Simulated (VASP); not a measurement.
# YZr in VASP: a series of runs

Runs on YZr. Level: PBEsol. Tasks: single point.

All numbers are computed with VASP 6.6.1; they aren't measurements. Logs are shortened: lines on timing, memory, paths and dates and some standing lists are left out, and cuts for length are marked.

### 1 The cell of the first run

It takes space group P-6m2 (No. 187, hexagonal). The conventional cell has a = 3.454 Å, b = 3.454 Å, c = 5.613 Å, α = 90.00°, β = 90.00°, γ = 120.00°. Within 4.5 Å of Y (site symmetry -6m2) lie 6 Zr at 3.44 Å and 6 Y at 3.45 Å. Within 4.5 Å of Zr (site symmetry -6m2) lie 6 Y at 3.44 Å and 6 Zr at 3.45 Å.

### 2 Single point, PBEsol (strained)

Contents of INCAR:

```
SYSTEM = YZr
ALGO = Fast
EDIFF = 1E-7
ENCUT = 520
GGA = PS
ISIF = 2
ISMEAR = 0
LASPH = .True.
LCHARG = .False.
LREAL = .False.
LWAVE = .False.
NBANDS = 18
NELM = 100
PREC = Accurate
SIGMA = 0.1
```

Contents of KPOINTS:

```
k-points
0
Gamma
  15 15 8
  0 0 0
```

Contents of POSCAR:

```
YZr
1.0
    3.4541217436      0.0000000000      0.0000000000
   -1.7270608719      2.9913571778      0.0000000000
    0.0000000000      0.0000000000      5.6128556860
Y Zr
1 1
Direct
    0.6666666700      0.3333333300      0.5000000000
    0.3333333300      0.6666666700      0.0000000000
```

Potentials or basis: VASP PAW PBE potentials, release 64 (Y_sv, Zr_sv).

On the command line:

```sh
$ cat potpaw_PBE.64/Y_sv/POTCAR potpaw_PBE.64/Zr_sv/POTCAR > POTCAR
$ mpirun -np 1 vasp_std > vasp.out
```

OUTCAR:

```text
SYSTEM = YZr
   EDIFF = 1E-7
   ENCUT = 520
   GGA = PS
   ISIF = 2
   ISMEAR = 0
   LASPH = .True.
   LREAL = .False.
   NELM = 100
   PREC = Accurate

 ion  position               nearest neighbor table
   1  0.667  0.333  0.500-   2 3.44   2 3.44   2 3.44   2 3.44   2 3.44   2 3.44
   2  0.333  0.667  0.000-   1 3.44   1 3.44   1 3.44   1 3.44   1 3.44   1 3.44

  LATTYP: Found a hexagonal cell.
 ALAT       =     3.4541217436
 C/A-ratio  =     1.6249733225

  Lattice vectors:

 A1 = (   3.4541217436,   0.0000000000,   0.0000000000)
 A2 = (  -1.7270608719,   2.9913571778,   0.0000000000)
 A3 = (   0.0000000000,   0.0000000000,   5.6128556860)

Analysis of symmetry for initial positions (statically):
=====================================================================
 Subroutine PRICEL returns:
 Original cell was already a primitive cell.

 Routine SETGRP: Setting up the symmetry group for a
 hexagonal supercell.

 Subroutine GETGRP returns: Found 12 space group operations
 (whereof 12 operations were pure point group operations)
 out of a pool of 24 trial point group operations.

The static configuration has the point symmetry D_3h.

Analysis of symmetry for dynamics (positions and initial velocities):
=====================================================================
 Subroutine PRICEL returns:
 Original cell was already a primitive cell.

 Routine SETGRP: Setting up the symmetry group for a
 hexagonal supercell.

 Subroutine GETGRP returns: Found 12 space group operations
 (whereof 12 operations were pure point group operations)
 out of a pool of 24 trial point group operations.

The dynamic configuration has the point symmetry D_3h.

 Subroutine INISYM returns: Found 12 space group operations
 (whereof 12 operations are pure point group operations),
 and found     1 'primitive' translations

----------------------------------------------------------------------------------------

                                     Primitive cell

  volume of cell :      57.9949

  direct lattice vectors                    reciprocal lattice vectors
     3.454121744  0.000000000  0.000000000     0.289509193  0.167148211  0.000000000
    -1.727060872  2.991357178  0.000000000     0.000000000  0.334296422  0.000000000
     0.000000000  0.000000000  5.612855686     0.000000000  0.000000000  0.178162429

  length of vectors
     3.454121744  3.454121744  5.612855686     0.334296422  0.334296422  0.178162429

  position of ions in fractional coordinates (direct lattice)
     0.666666670  0.333333330  0.500000000
     0.333333330  0.666666670  0.000000000

  ion indices of the primitive-cell ions
   primitive index   ion index
                 1           1
                 2           2

----------------------------------------------------------------------------------------

 KPOINTS: k-points

Automatic generation of k-mesh.
 Grid dimensions read from file:
 generate k-points for:   15   15    8

 Generating k-lattice:

  Cartesian coordinates                     Fractional coordinates (reciprocal lattice)
     0.019300613  0.011143214  0.000000000     0.066666667  0.000000000  0.000000000
     0.000000000  0.022286428  0.000000000     0.000000000  0.066666667  0.000000000
     0.000000000  0.000000000  0.022270304     0.000000000  0.000000000  0.125000000

  Length of vectors
     0.022286428  0.022286428  0.022270304

  Shift w.r.t. Gamma in fractional coordinates (k-lattice)
     0.000000000  0.000000000  0.000000000

 Subroutine IBZKPT returns following result:
 ===========================================

 Found    135 irreducible k-points:

 Following reciprocal coordinates:
            Coordinates               Weight
  0.000000  0.000000  0.000000      1.000000
  0.066667 -0.000000  0.000000      6.000000
  0.133333  0.000000  0.000000      6.000000
  0.200000  0.000000  0.000000      6.000000
  0.266667  0.000000  0.000000      6.000000
  0.333333  0.000000  0.000000      6.000000
[... 16 lines left out ...]
  0.333333  0.200000  0.000000     12.000000
  0.400000  0.200000  0.000000      6.000000
 [... further k-points ...]
   k-points           NKPTS =    135   k-points in BZ     NKDIM =    135   number of bands    NBANDS=     18
   number of dos      NEDOS =    301   number of ions     NIONS =      2
   total plane-waves  NPLWV =  32928
   dimension x,y,z NGX =    28 NGY =   28 NGZ =   42
   dimension x,y,z NGXF=    56 NGYF=   56 NGZF=   84
   ions per type =               1   1
   NGX,Y,Z   is equivalent  to a cutoff of  13.48, 13.48, 12.44 a.u.
   NGXF,Y,Z  is equivalent  to a cutoff of  26.95, 26.95, 24.88 a.u.
 SYSTEM =  YZr
   PREC   = accura    normal or accurate (medium, high low for compatibility)
   ISTART =      0    job   : 0-new  1-cont  2-samecut
   ICHARG =      2    charge: 1-file 2-atom 10-const
   ISPIN  =      1    spin polarized calculation?
   LNONCOLLINEAR =      F non collinear calculations
   LSORBIT =      F    spin-orbit coupling
   LASPH  =      T    aspherical Exc in radial PAW
   ENCUT  =  520.0 eV  38.22 Ry    6.18 a.u.   6.42  6.42 10.44*2*pi/ulx,y,z
   NELM   =    100;   NELMIN=  2; NELMDL= -5     # of ELM steps
   EDIFF  = 0.1E-06   stopping-criterion for ELM
   LREAL  =      F    real-space projection
   EDIFFG = 0.1E-05   stopping-criterion for IOM
   NSW    =      0    number of steps for IOM
   IBRION =     -1    ionic relax: 0-MD 1-quasi-New 2-CG
   NFREE  =      0    steps in history (QN), initial steepest desc. (CG)
   ISIF   =      2    stress and relaxation
   ISYM   =      2    0-nonsym 1-usesym 2-fastsym
   POTIM  = 0.5000    time-step for ionic-motion
   TEBEG  =    0.0;   TEEND  =   0.0 temperature during run
   PSTRESS=    0.0 pullay stress
   NELECT =      23.0000    total number of electrons
   NUPDOWN=      -1.0000    fix difference up-down
   EMIN   =  10.00;   EMAX   =-10.00  energy-range for DOS
   EFERMI =   0.00;   METHOD = LEGACY
   ISMEAR =     0;   SIGMA  =   0.10  broadening in eV -4-tet -1-fermi 0-gaus
   EFERMI_NEDOS =   21; number of points for ismear=-14 and -15
   IALGO  =     68    algorithm
   IMIX   =      4    mixing-type and parameters
     AMIX     =   0.40;   BMIX     =  1.00
     AMIX_MAG =   1.60;   BMIX_MAG =  1.00
  volume/ion in A,a.u.               =      29.00       195.68
  Fermi-wavevector in a.u.,A,eV,Ry     =   1.202784  2.272932 19.683392  1.446688
  Thomas-Fermi vector in A             =   2.338555
   LORBIT       =      0    0 simple, 1 ext, 2 COOP (PROOUT), +10 PAW based schemes
   GGA     = PS    functional components
   LHFCALC =     F    Hartree Fock is set to
   AEXX    =    0.0000 exact exchange contribution
   IVDW    =     0    specifies the selected vdW correction
   LEPSILON=     F    determine dielectric tensor
   LRPA    =     F    only Hartree local field effects (RPA)
 non-spin polarized calculation
 RMM-DIIS sequential band-by-band and
 Gauss-broadening in eV      SIGMA  =   0.10
  energy-cutoff  :      520.00
  volume of cell :       57.99
 maximum number of plane-waves:      1583
 NGX is ok and might be reduce to    28
   NGX = 13   NGY = 13   NGZ = 21

 number of electron      23.0000001 magnetization

 Free energy of the ion-electron system (eV)
  ---------------------------------------------------
  ext. energy  EPLUGINS =         0.00000000
  ---------------------------------------------------
  free energy    TOTEN  =       -15.55069709 eV

  energy without entropy =      -15.53175790  energy(sigma->0) =      -15.54122749

 E-fermi :   4.9755     XC(G=0): -10.1319

 val. band max:        4.9722965826   @ k =   0.3333   0.0667   0.3750
 cond. band min:       4.9859697127   @ k =   0.1333   0.1333   0.0000
 fundamental gap:      0.0136731301
 Fermi energy:         4.9755346654

 k-point     1 :       0.0000    0.0000    0.0000
  band No.  band energies     occupation
      1     -43.9712      2.00000
      2     -37.2840      2.00000
      3     -22.0441      2.00000
      4     -21.7759      2.00000
      5     -21.7759      2.00000
      6     -17.2855      2.00000
[... 10 lines left out ...]
     17       7.3383      0.00000
     18       7.3383      0.00000

 k-point     2 :       0.0667   -0.0000    0.0000
  band No.  band energies     occupation
      1     -43.9696      2.00000
      2     -37.2810      2.00000
      3     -22.0413      2.00000
      4     -21.7914      2.00000
      5     -21.7795      2.00000
      6     -17.2824      2.00000
[... 10 lines left out ...]
     17       7.2646      0.00000
     18       7.4050      0.00000

 k-point     3 :       0.1333    0.0000    0.0000
  band No.  band energies     occupation
      1     -43.9653      2.00000
      2     -37.2726      2.00000
      3     -22.0336      2.00000
      4     -21.8350      2.00000
      5     -21.7899      2.00000
      6     -17.2736      2.00000
[... 10 lines left out ...]
     17       7.1186      0.00000
     18       7.7035      0.00000

 k-point     4 :       0.2000    0.0000    0.0000
  band No.  band energies     occupation
      1     -43.9589      2.00000
      2     -37.2601      2.00000
      3     -22.0222      2.00000
      4     -21.8986      2.00000
      5     -21.8051      2.00000
      6     -17.2606      2.00000
[... 375 lines left out ...]
      4     -21.9841      2.00000
      5     -21.9058      2.00000
      6     -17.5095      2.00000
[... 10 lines left out ...]
     17       9.0128      0.00000
     18       9.7894      0.00000

 k-point    23 :       0.3333    0.2000    0.0000
  band No.  band energies     occupation
      1     -43.9340      2.00000
      2     -37.2114      2.00000
      3     -22.0765      2.00000
      4     -21.9779      2.00000
      5     -21.9279      2.00000
      6     -17.5444      2.00000
[... 10 lines left out ...]
     17       9.3706      0.00000
     18       9.7312      0.00000

 k-point    24 :       0.4000    0.2000    0.0000
  band No.  band energies     occupation
      1     -43.9328      2.00000
      2     -37.2090      2.00000
      3     -22.0833      2.00000
      4     -21.9756      2.00000
      5     -21.9360      2.00000
      6     -17.5562      2.00000
[... 10 lines left out ...]
     17       9.4766      0.00000
     18       9.7102      0.00000

 [... further k-points ...]

------------------------ aborting loop because EDIFF is reached ----------------------------------------

  FORCE on cell =-STRESS in cart. coord.  units (eV):
  Direction    XX          YY          ZZ          XY          YZ          ZX
  --------------------------------------------------------------------------------------
  -------------------------------------------------------------------------------------
  Total       -1.9017189     -1.9017189     -2.6935556      0.0000000      0.0000000      0.0000000
  in kB      -52.5372226    -52.5372226    -74.4126431      0.0000000      0.0000000      0.0000000
  external PRESSURE =     -59.8290294 kB  Pullay stress =       0.0000000 kB

 VOLUME and BASIS-vectors are now :
 -----------------------------------------------------------------------------
  energy-cutoff  :      520.00
  volume of cell :       57.99
      direct lattice vectors                 reciprocal lattice vectors
     3.454121744  0.000000000  0.000000000     0.289509193  0.167148211  0.000000000
    -1.727060872  2.991357178  0.000000000     0.000000000  0.334296422  0.000000000
     0.000000000  0.000000000  5.612855686     0.000000000  0.000000000  0.178162429

 POSITION                                       TOTAL-FORCE (eV/Angst)
 -----------------------------------------------------------------------------------
      1.72706      0.99712      2.80643        -0.000000      0.000000      0.000000
     -0.00000      1.99424      0.00000         0.000000      0.000000      0.000000
 -----------------------------------------------------------------------------------
    total drift:                                0.000020     -0.000011     -0.000000

  FREE ENERGIE OF THE ION-ELECTRON SYSTEM (eV)
  ---------------------------------------------------
  free  energy   TOTEN  =       -15.5506970878 eV

  energy  without entropy=      -15.5317578975  energy(sigma->0) =      -15.54122749
```

Run time: 3.2 min. Hardware: 1 thread of Intel Xeon 6975P-C (Granite Rapids), shared host; peak memory 0.33 GiB.

Results:

```yaml
Free_energy: -15.5507 eV
Pressure: -6.0 GPa
Band_gap_on_the_k_mesh: zero (an odd number of electrons rules out a gap without spin polarisation)
```

Levels at points of the mesh, in eV from the Fermi level:
| k point | band 10 | band 11 | band 12 | band 13 | band 14 | band 15 |
| --- | --- | --- | --- | --- | --- | --- |
| (0.00, 0.00, 0.00) | -2.23 | 0.86 | 1.14 | 1.14 | 1.41 | 2.33 |
| (0.00, 0.00, 0.50) | -3.39 | 0.17 | 0.91 | 1.03 | 1.03 | 1.62 |

Caveat: the cell differs from its parent crystal (strained); the cell stands under tension; the PAW data sets were made with another functional, which shifts forces and pressure a little.

### 3 Single point, PBEsol (strained and its atoms moved)

Contents of INCAR:

```
SYSTEM = YZr
PREC = Accurate
ENCUT = 520
EDIFF = 1E-6
ISMEAR = 0
SIGMA = 0.1
LREAL = .FALSE.
LASPH = .TRUE.
NELM = 60
ALGO = Fast
ISIF = 2
LWAVE = .FALSE.
LCHARG = .FALSE.
GGA = PS
NBANDS = 18
```

Contents of KPOINTS:

```
Automatic mesh
0
G
  15 15 8
  0 0 0
```

Contents of POSCAR:

```
YZr
1.0
    3.4277259158      0.0160908419      0.0000000000
   -1.6999278801      2.9443528371      0.0000000000
    0.0000000000      0.0000000000      5.3133902886
Y Zr
1 1
Direct
    0.6869033707      0.3434516804      0.5000000000
    0.3130966293      0.6565483196      0.0000000000
```

Potentials or basis: VASP PAW PBE potentials, release 64 (Y_sv, Zr_sv).

On the command line:

```sh
$ cat potpaw_PBE.64/Y_sv/POTCAR potpaw_PBE.64/Zr_sv/POTCAR > POTCAR
$ mpirun -np 1 vasp_std > vasp.out
```

Run time: 4.8 min. Hardware: 1 thread of Intel Xeon 6975P-C (Granite Rapids), shared host; peak memory 0.48 GiB.

It converged, with:

```
Free energy            : -15.6583 eV
Pressure               : -2.0 GPa
Largest force          : 0.123 eV/Å
Band gap on the k mesh : zero (an odd number of electrons rules out a gap without spin polarisation)
```

Forces on the atoms (eV/Å):
```
Y   -0.107 -0.062  0.000
Zr   0.107  0.062  0.000
```

Stress tensor (GPa, compression positive):
```
-2.38 -0.07  0.00
-0.07 -2.29  0.00
 0.00  0.00 -1.31
```

Levels at points of the mesh, in eV from the Fermi level:
| k point | band 8 | band 9 | band 10 | band 11 | band 12 | band 13 | band 14 | band 15 | band 16 | band 17 |
| --- | --- | --- | --- | --- | --- | --- | --- | --- | --- | --- |
| (0.00, 0.00, 0.00) | -21.75 | -5.06 | -2.31 | 1.06 | 1.26 | 1.44 | 1.77 | 2.10 | 2.47 | 2.50 |
| (0.00, 0.00, 0.50) | -21.75 | -3.50 | -3.30 | 0.34 | 0.96 | 1.02 | 1.13 | 1.50 | 1.52 | 3.78 |

Caveat: the cell differs from its parent crystal (strained and its atoms moved); the PAW data sets were made with another functional, which shifts forces and pressure a little.
